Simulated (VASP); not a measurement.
# VN: structure and properties in VASP

Aim: relax VN, then compute properties on the relaxed cell. The steps: magnetic order: ferromagnetic, magnetic order: antiferromagnetic, q = (0, 0, 1/2), magnetic order: antiferromagnetic, q = (1/2, 1/2, 1/2), magnetic order: antiferromagnetic, q = (1/2, 1/2, 0), the orders side by side, relaxing cell and atoms (LDA + U), second relaxation, density, ELF and potential (LDA + U), bands along the symmetry lines (LDA + U), density of states (LDA + U), field gradients at the nuclei (LDA + U) and self-consistent run (LDA + U), changed input. Left out of this account: 1 further run (relaxation: a spoilt try). The start is a computed cell from the Materials Project.

Main program and level: VASP 6.6.1; LDA, DFT+U (V d 3 eV), spin-polarised from a ferromagnetic start (one magnetic atom a cell); plane waves and PAW (V_sv, N), in the first sound run; inputs show where later runs differ.

### 1. The starting structure

Symmetry: P-6m2, No. 187, hexagonal system. Conventional cell: a = 2.734 Å, b = 2.734 Å, c = 2.641 Å, α = 90.00°, β = 90.00°, γ = 120.00°. V has 6 N at 2.06 Å nearest. Nearest to N lie 6 V at 2.06 Å. Farther neighbours and most contacts between anions are not listed.

### 2. Magnetic order: ferromagnetic

The properties of a magnet depend on its order, so a few collinear patterns are compared first on the cell as listed, beginning with all moments parallel. LDA, the lowest rung, knows the local density alone. A Hubbard U penalises fractional filling of the localised shell, which semilocal functionals favour.

INCAR

```
SYSTEM = VN
PREC = Accurate
ENCUT = 520
EDIFF = 1E-06
NELM = 100
ISMEAR = 0
SIGMA = 0.05
LREAL = .FALSE.
ALGO = Normal
GGA = CA
NBANDS = 18
ISPIN = 2
MAGMOM = 2 0
LDAU = .TRUE.
LDAUTYPE = 2
LDAUL = 2 -1
LDAUU = 3 0
LDAUJ = 0 0
LDAUPRINT = 1
LASPH = .TRUE.
LMAXMIX = 4
LORBIT = 11
LWAVE = .FALSE.
LCHARG = .FALSE.
KPAR = 4
ISIF = 2
```

POSCAR

```
VN
1.0
    2.7338961659      0.0000000000      0.0000000000
   -1.3669480830      2.3676235310      0.0000000000
    0.0000000000      0.0000000000      2.6413502300
V N
1 1
Direct
    0.6666666700      0.3333333300      0.0000000000
    0.3333333300      0.6666666700      0.5000000000
```

KPOINTS

```
Automatic mesh
0
Gamma
9 9 8
0 0 0
```

PAW data sets: V_sv and N (LDA family, release 64).

Started as:

```console
mpirun -np 4 vasp_std
```

Output:

```text
[banner, memory and clock lines left out]
running    4 mpi-ranks, on    1 nodes
 distrk:  each k-point on    1 cores,    4 groups
 distr:  one band on    1 cores,    1 groups

 POSCAR found type information on POSCAR V N
 POSCAR found :  2 types and       2 ions
 LDA part: xc-table for (Slater(with rela. corr.)+CA(PZ))
 , standard interpolation
 POSCAR, INCAR and KPOINTS ok, starting setup
 FFT: planning ... GRIDC
 FFT: planning ... GRID_SOFT
 FFT: planning ... GRID
 WAVECAR not read
 entering main loop
       N       E                     dE             d eps       ncg     rms          rms(c)
DAV:   1     0.171268715400E+03    0.17127E+03   -0.10465E+04  4344   0.113E+03
DAV:   2    -0.178666706054E+02   -0.18914E+03   -0.18075E+03  4426   0.362E+02
DAV:   3    -0.234619584108E+02   -0.55953E+01   -0.55487E+01  4668   0.685E+01
DAV:   4    -0.234896964888E+02   -0.27738E-01   -0.27734E-01  4490   0.518E+00
DAV:   5    -0.234898829661E+02   -0.18648E-03   -0.18647E-03  4542   0.413E-01    0.328E+01
DAV:   6    -0.196414772254E+02    0.38484E+01   -0.14530E+01  5430   0.538E+01    0.963E+00
DAV:   7    -0.188110473875E+02    0.83043E+00   -0.43079E+00  4546   0.257E+01    0.904E+00
DAV:   8    -0.186668625224E+02    0.14418E+00   -0.48196E-01  4512   0.805E+00    0.198E+00
DAV:   9    -0.186707128672E+02   -0.38503E-02   -0.22207E-02  4468   0.132E+00    0.867E-01
DAV:  10    -0.186675577772E+02    0.31551E-02   -0.46105E-03  4468   0.929E-01    0.313E-01
DAV:  11    -0.186668688580E+02    0.68892E-03   -0.16775E-03  4478   0.546E-01    0.151E-01
DAV:  12    -0.186668882344E+02   -0.19376E-04   -0.10897E-04  4454   0.106E-01    0.729E-02
DAV:  13    -0.186668625333E+02    0.25701E-04   -0.52263E-05  4448   0.874E-02    0.192E-02
DAV:  14    -0.186668640107E+02   -0.14775E-05   -0.20197E-06  4130   0.134E-02    0.272E-03
DAV:  15    -0.186668640835E+02   -0.72818E-07   -0.12890E-07  2196   0.376E-03
   1 F= -.18666864E+02 E0= -.18666770E+02  d E =-.187607E-03  mag=    -0.0000
```

Run time: 8.2 s. Hardware: 4 MPI ranks of AMD EPYC 7R43, shared host; peak memory 0.44 GiB.

The logs omit lines about the potential files and the build; timing stands in the text.

From OUTCAR (step 2):

```text
ion  position               nearest neighbor table
   1  0.667  0.333  0.000-   2 2.06   2 2.06   2 2.06   2 2.06   2 2.06   2 2.06
   2  0.333  0.667  0.500-   1 2.06   1 2.06   1 2.06   1 2.06   1 2.06   1 2.06

  LATTYP: Found a hexagonal cell.
 ALAT       =     2.7338961659
 C/A-ratio  =     0.9661487012

 Subroutine GETGRP returns: Found 12 space group operations
 (whereof 12 operations were pure point group operations)

The static configuration has the point symmetry D_3h.

 Found     60 irreducible k-points:

   k-points           NKPTS =     60   k-points in BZ     NKDIM =     60   number of bands    NBANDS=     18

   dimension x,y,z NGX =    20 NGY =   20 NGZ =   20
   dimension x,y,z NGXF=    40 NGYF=   40 NGZF=   40

   ENCUT  =  520.0 eV  38.22 Ry    6.18 a.u.   5.08  5.08  4.91*2*pi/ulx,y,z

   NELECT =      18.0000    total number of electrons

 k-points in reciprocal lattice and weights: Automatic mesh
   0.00000000  0.00000000  0.00000000       0.002
   0.11111111  0.00000000  0.00000000       0.009
   0.22222222  0.00000000  0.00000000       0.009
   0.33333333  0.00000000  0.00000000       0.009
   0.44444444  0.00000000  0.00000000       0.009
   0.11111111  0.11111111  0.00000000       0.009
   0.22222222  0.11111111  0.00000000       0.019
   0.33333333  0.11111111  0.00000000       0.019
   0.44444444  0.11111111  0.00000000       0.009
[...]
0.33333333  0.22222222  0.50000000       0.019
   0.33333333  0.33333333  0.50000000       0.003

atom =   1  type =  1  l = 2

 onsite density matrix

spin component  1

  0.3399  0.0000  0.0000  0.0000  0.0000
  0.0000  0.2584 -0.0000 -0.0000  0.0000
  0.0000 -0.0000  0.3871  0.0000  0.0000
  0.0000 -0.0000  0.0000  0.2584  0.0000
  0.0000  0.0000  0.0000  0.0000  0.3399

spin component  2

 occupancies and eigenvectors

  o =  0.2584  v =  0.0000 -0.5484  0.0000 -0.8362  0.0000  0.0000  0.0000  0.0000  0.0000  0.0000      0.0000  0.0000  0.0000  0.0000  0.0000  0.0000  0.0000  0.0000  0.0000  0.0000
  o =  0.2584  v = -0.0000 -0.8362  0.0000  0.5484  0.0000  0.0000  0.0000  0.0000  0.0000  0.0000      0.0000  0.0000  0.0000  0.0000  0.0000  0.0000  0.0000  0.0000  0.0000  0.0000
  o =  0.2584  v =  0.0000  0.0000  0.0000  0.0000  0.0000  0.0000 -0.5484 -0.0000 -0.8362  0.0000      0.0000  0.0000  0.0000  0.0000  0.0000  0.0000  0.0000  0.0000  0.0000  0.0000
  o =  0.2584  v =  0.0000  0.0000  0.0000  0.0000  0.0000 -0.0000 -0.8362 -0.0000  0.5484 -0.0000      0.0000  0.0000  0.0000  0.0000  0.0000  0.0000  0.0000  0.0000  0.0000  0.0000
  o =  0.3399  v =  0.0000  0.0000  0.0000  0.0000  0.0000 -0.0210  0.0000 -0.0000  0.0000  0.9998      0.0000  0.0000  0.0000  0.0000  0.0000  0.0000  0.0000  0.0000  0.0000  0.0000
  o =  0.3399  v =  0.0000  0.0000  0.0000  0.0000  0.0000 -0.9998 -0.0000  0.0000 -0.0000 -0.0210      0.0000  0.0000  0.0000  0.0000  0.0000  0.0000  0.0000  0.0000  0.0000  0.0000
  o =  0.3399  v = -0.0284  0.0000 -0.0000  0.0000  0.9996  0.0000  0.0000  0.0000  0.0000  0.0000      0.0000  0.0000  0.0000  0.0000  0.0000  0.0000  0.0000  0.0000  0.0000  0.0000
  o =  0.3399  v = -0.9996 -0.0000  0.0000 -0.0000 -0.0284  0.0000  0.0000  0.0000  0.0000  0.0000      0.0000  0.0000  0.0000  0.0000  0.0000  0.0000  0.0000  0.0000  0.0000  0.0000
  o =  0.3871  v =  0.0000  0.0000  0.0000  0.0000  0.0000 -0.0000  0.0000 -1.0000 -0.0000 -0.0000      0.0000  0.0000  0.0000  0.0000  0.0000  0.0000  0.0000  0.0000  0.0000  0.0000
  o =  0.3871  v = -0.0000 -0.0000 -1.0000 -0.0000 -0.0000  0.0000  0.0000  0.0000  0.0000  0.0000      0.0000  0.0000  0.0000  0.0000  0.0000  0.0000  0.0000  0.0000  0.0000  0.0000

 average (electrostatic) potential at core
       1 -70.3163       2 -57.5569

 E-fermi :  11.2735

 spin component 1
 k-point     1 :       0.0000    0.0000    0.0000
  band No.  band energies     occupation
    ...
      5      -5.8975      1.00000
      6       7.7197      1.00000
      7       7.7197      1.00000
      8       8.2882      1.00000
      9       9.5743      1.00000
     10      13.2719      0.00000
     11      13.2719      0.00000
     12      14.6476      0.00000
     13      14.6476      0.00000
     14      17.4680      0.00000
    ...

 k-point     2 :       0.1111    0.0000    0.0000
  band No.  band energies     occupation
    ...
      5      -5.6561      1.00000
      6       7.0731      1.00000
      7       7.8686      1.00000
      8       8.5415      1.00000
      9       9.1916      1.00000
     10      13.2210      0.00000
     11      13.7306      0.00000
     12      14.2911      0.00000
     13      14.5072      0.00000
     14      18.1833      0.00000
    ...

 k-point     3 :       0.2222    0.0000    0.0000
  band No.  band energies     occupation
    ...
      5      -5.0035      1.00000
      6       5.7990      1.00000
      7       8.2470      1.00000
      8       8.4727      1.00000
      9       8.9110      1.00000
     10      13.0945      0.00000
     11      13.6622      0.00000
     12      14.2011      0.00000
     13      14.6164      0.00000
     14      19.5591      0.00000
    ...

 k-point     4 :       0.3333    0.0000    0.0000
  band No.  band energies     occupation
    ...
      5      -4.1575      1.00000
      6       4.5222      1.00000
      7       7.8642      1.00000
      8       8.6741      1.00000
      9       8.9907      1.00000
     10      12.9544      0.00000
     11      13.4987      0.00000
     12      13.9389      0.00000
     13      15.3589      0.00000
     14      20.5172      0.00000
    ...

 k-point     5 :       0.4444    0.0000    0.0000
  band No.  band energies     occupation
    ...
      5      -3.5070      1.00000
      6       3.6850      1.00000
      7       7.5330      1.00000
      8       8.8016      1.00000
      9       8.9451      1.00000
     10      12.8649      0.00000
     11      13.7949      0.00000
     12      13.8215      0.00000
     13      15.7387      0.00000
     14      20.8456      0.00000
    ...

 k-point     6 :       0.1111    0.1111    0.0000
  band No.  band energies     occupation
    ...
      5      -5.2086      1.00000
      6       6.2023      1.00000
      7       8.0446      1.00000
      8       8.6709      1.00000
      9       8.8683      1.00000
     10      13.0897      0.00000
     11      13.7700      0.00000
     12      14.3059      0.00000
     13      14.4163      0.00000
     14      19.2387      0.00000
    ...

  Total       -0.6447163     -0.6447163     -0.8311368      0.0000000     -0.0000000      0.0000000
  in kB      -60.4169181    -60.4169181    -77.8865433      0.0000000     -0.0000000      0.0000000
  external PRESSURE =     -66.2401265 kB  Pullay stress =       0.0000000 kB

  energy-cutoff  :      520.00
  volume of cell :       17.10
      direct lattice vectors                 reciprocal lattice vectors
     2.733896166  0.000000000  0.000000000     0.365778340  0.211182223  0.000000000
    -1.366948083  2.367623531  0.000000000     0.000000000  0.422364446  0.000000000
     0.000000000  0.000000000  2.641350230     0.000000000  0.000000000  0.378594246

 POSITION                                       TOTAL-FORCE (eV/Angst)
 -----------------------------------------------------------------------------------
      1.36695      0.78921      0.00000         0.000000      0.000000      0.000000
     -0.00000      1.57842      1.32068        -0.000000     -0.000000      0.000000
 -----------------------------------------------------------------------------------
    total drift:                               -0.000015      0.000009     -0.000000

  FREE ENERGIE OF THE ION-ELECTRON SYSTEM (eV)
  ---------------------------------------------------
  free  energy   TOTEN  =       -18.6668640835 eV

  energy  without entropy=      -18.6666764762  energy(sigma->0) =      -18.66677028

 total charge
# of ion       s       p       d       tot
------------------------------------------
    1        2.280   6.337   3.128  11.746
    2        1.235   2.486   0.000   3.720
--------------------------------------------------
tot          3.515   8.822   3.128  15.466

 magnetization (x)
# of ion       s       p       d       tot
------------------------------------------
    1       -0.000  -0.000   0.000   0.000
    2       -0.000  -0.000   0.000  -0.000
--------------------------------------------------
tot         -0.000  -0.000   0.000   0.000

[... 4 further parts left out ...]
```

The k-mesh is coarse for a metal. At this level the cell is under a tension of 6.6 GPa, so at these settings it is away from equilibrium.

Numbers from this step:

```
SCF cycles              : 15
electrons               : 18
bands                   : 18
irreducible k-points    : 60
symmetry operations     : 12
free energy (TOTEN)     : -18.67 eV
energy at zero smearing : -18.67 eV
Fermi energy            : 11.27 eV
pressure                : -6.624 GPa
metallic                : yes
```

The spin moment in the PAW sphere vanishes on all atoms.

The moments fall under 0.1 μB, and the mesh shows no gap.

(Continued in part 2 of 8.)

[Lines on the potential files, build, host, timing and source positions are cut from VASP's logs without a mark.]

[Logs are printed without paths, hosts, clocks, repeated set-up lines and the standing remarks that a program may print on its own settings, such as how far it seeks lower states.]

[Hosts, paths, dates, database ids (printed as entryN), source tags and the programs' standing remarks are cut or masked in the printed files.]

[A measured line is paired with the nearest computed mode of its activity, which favours agreement.]

[In band tables of VASP the shares of atoms and orbitals are scaled to a sum of 1 inside the atoms' spheres.]
